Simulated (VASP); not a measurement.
A run of VASP 6.6.1 is set up as follows.

The input INCAR:

```
SYSTEM = Si
PREC = Accurate
ENCUT = 520
EDIFF = 1E-7
ISMEAR = 0
SIGMA = 0.05
LREAL = .False.
LASPH = .True.
NELM = 80
ALGO = Normal
ISIF = 2
LWAVE = .False.
LCHARG = .False.
GGA = PE
NBANDS = 21
```

File KPOINTS:

```
Automatic mesh
0
Gamma
  8 8 3
  0 0 0
```

Contents of POSCAR:

```
Si
1.0
    2.7348811930     -2.7348811930      0.0000000000
    2.7348811930      0.0000000000     -2.7348811930
    8.6604571113      4.1023217896      3.6465082574
Si
6
Direct
    0.3958500000      0.3055777778      0.5416333333
    0.8958500000     -0.1388666667      0.2083000000
   -0.1041500000     -0.2499777778      0.8749666667
    0.2708500000      0.1389111111      0.7916333333
    0.7708500000      0.6944666667      0.4583000000
    0.2708500000      0.2500222222      0.1249666667
```

Potentials or basis: VASP PAW PBE potentials, release 64 (Si).

Command:

```console
$ cat potpaw_PBE.64/Si/POTCAR > POTCAR
$ mpirun -np 1 vasp_std > vasp.out
```

(1) What does it give for the pressure?

(2) Predict the largest force.

## Answers

(1) -1.8 GPa.

(2) 0.865 eV/Å.

Caveat: the cell differs from its parent crystal (layers slid over each other).

Cost: the PBE single point behind this (6 atoms in its input) took 2 min (wall time) on one MPI rank of Intel Xeon 6975P-C (Granite Rapids). The host was shared, so the time is rough.
